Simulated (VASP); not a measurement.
The system is SiGe2.

```
CELL_PARAMETERS angstrom
-1.46870 1.46870 6.23118
1.46870 -1.46870 6.23118
1.46870 1.46870 -6.23118
ATOMIC_POSITIONS crystal
Si 0.00000 0.00000 0.00000
Ge 0.66667 0.66667 0.00000
Ge 0.33333 0.33333 0.00000
```

* Program: VASP 6.6.1
* Task: relaxation of cell and atoms
* Functional: PBE
* Potentials or basis: VASP PAW PBE potentials, release 64 (Si, Ge_d)
* Cutoff: 500 eV
* k mesh: 8 × 8 × 8
* Occupations: gaussian, width 0.1 eV
* Spin: no spin polarisation

At the start: pressure 1.0 GPa; volume 17.92 Å³/atom.

Problem. Where does the relaxation end?

Solution. Over 6 steps the energy falls by 19.1 meV/atom and the volume is 18.20 Å³/atom (+1.6 %); space group I4/mmm (No. 139, to 0.1 Å) before and after.

Step by step:
| step | energy change (eV) | largest force (eV/Å) | pressure (GPa) | volume (Å³) |
| --- | --- | --- | --- | --- |
| 1 | 0.0000 | 0.4789 | 1.03 | 53.76 |
| 2 | -0.0248 | 0.3497 | -0.25 | 54.67 |
| 3 | -0.0384 | 0.2136 | -1.91 | 56.03 |
| 4 | -0.0543 | 0.1025 | -0.80 | 55.17 |
| 5 | -0.0573 | 0.0232 | -0.03 | 54.63 |
| 6 | -0.0572 | 0.0188 | 0.05 | 54.60 |

Final structure:
```xyz
3
Lattice="-1.4571 1.4571 6.4296 1.4571 -1.4571 6.4296 1.4571 1.4571 -6.4296" Properties=species:S:1:pos:R:3 pbc="T T T"
Si    0.0000    0.0000   12.8592
Ge    1.4571    1.4571    2.0426
Ge    0.0000    0.0000    4.3870
```

Caveat: the highest band is partly filled, so the run has too few bands.

The PBE cell relaxation behind this (3 atoms in its input) took 10 min of wall time on one MPI rank of Intel Xeon (Emerald Rapids). The command was `mpirun -np 1 vasp_std > vasp.out`. The host was shared, so the time is rough.
